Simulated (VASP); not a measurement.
A run of VASP 6.6.1 is set up as follows.

The input INCAR:

```
SYSTEM = PbAu2
PREC = Accurate ; ENCUT = 600
EDIFF = 1E-6 ; ISMEAR = -1
SIGMA = 0.05 ; LREAL = .FALSE.
LASPH = .TRUE. ; NELM = 60
ALGO = Fast ; ISIF = 3
LWAVE = .FALSE. ; LCHARG = .FALSE.
GGA = ML ; LUSE_VDW = .TRUE.
AGGAC = 0.0 ; ZAB_VDW = -1.8867
IBRION = 2 ; NSW = 60
EDIFFG = -0.005
```

The input KPOINTS:

```
regular mesh
0
G
  6 6 6
  0 0 0
```

File POSCAR:

```
PbAu2
1.0
    0.0000000000      3.9635000000      3.9635000000
    3.9635000000      0.0000000000      3.9635000000
    3.9635000000      3.9635000000      0.0000000000
Pb Au
2 4
Direct
    0.7500000000      0.7500000000      0.7500000000
    0.5000000000      0.5000000000      0.5000000000
    0.1250000000      0.6250000000      0.1250000000
    0.1250000000      0.1250000000      0.6250000000
    0.6250000000      0.1250000000      0.1250000000
    0.1250000000      0.1250000000      0.1250000000
```

Potentials or basis: VASP PAW PBE potentials, release 64 (Pb_d, Au).

The run is started by

```sh
$ cat potpaw_PBE.64/Pb_d/POTCAR potpaw_PBE.64/Au/POTCAR > POTCAR
$ mpirun -np 1 vasp_std > vasp.out
```

What does it give for the space group after relaxing (to 0.05 Å)?

Fd-3m (No. 227).

Predict the relaxed volume.

25.28 Å³/atom.

The path:
```
step  energy change (eV)  largest force (eV/Å)  pressure (GPa)  volume (Å³)
   1              0.0000                0.0000           19.93       124.53
   2             -0.8048                0.0000           -6.06       177.09
   3             -1.3733                0.0000           -0.06       151.80
   4             -1.3731                0.0000            0.20       151.22
   5             -1.3731                0.0000            0.19       151.23
   6             -1.3731                0.0000            0.17       151.25
   7             -1.3731                0.0000            0.17       151.25
   8             -1.3731                0.0000            0.18       151.25
   9             -1.3731                0.0000            0.18       151.25
  10             -1.3731                0.0000            0.18       151.25
  11             -1.3731                0.0000            0.18       151.26
  12             -1.3731                0.0000            0.17       151.27
  13             -1.3732                0.0000            0.17       151.28
  14             -1.3732                0.0000            0.15       151.32
  15             -1.3732                0.0000            0.11       151.39
  16             -1.3733                0.0000            0.06       151.53
  17             -1.3733                0.0000           -0.04       151.80
  18             -1.3734                0.0000            0.00       151.69
```

Caveat: the volume moved by over 15 % at a fixed basis, so the end points are rough; the PAW data sets were made with another functional, which shifts forces and pressure a little; the volume moved by +22 % from the deposited cell, more than functionals usually miss. Zero-point motion and thermal expansion aren't in these numbers.

Cost: the vdW-DF2 cell relaxation behind this (6 atoms in its input) took 48 min of wall time on one MPI rank of Intel Xeon Platinum 8488C (Sapphire Rapids). The host was shared with other jobs, which can slow a run.
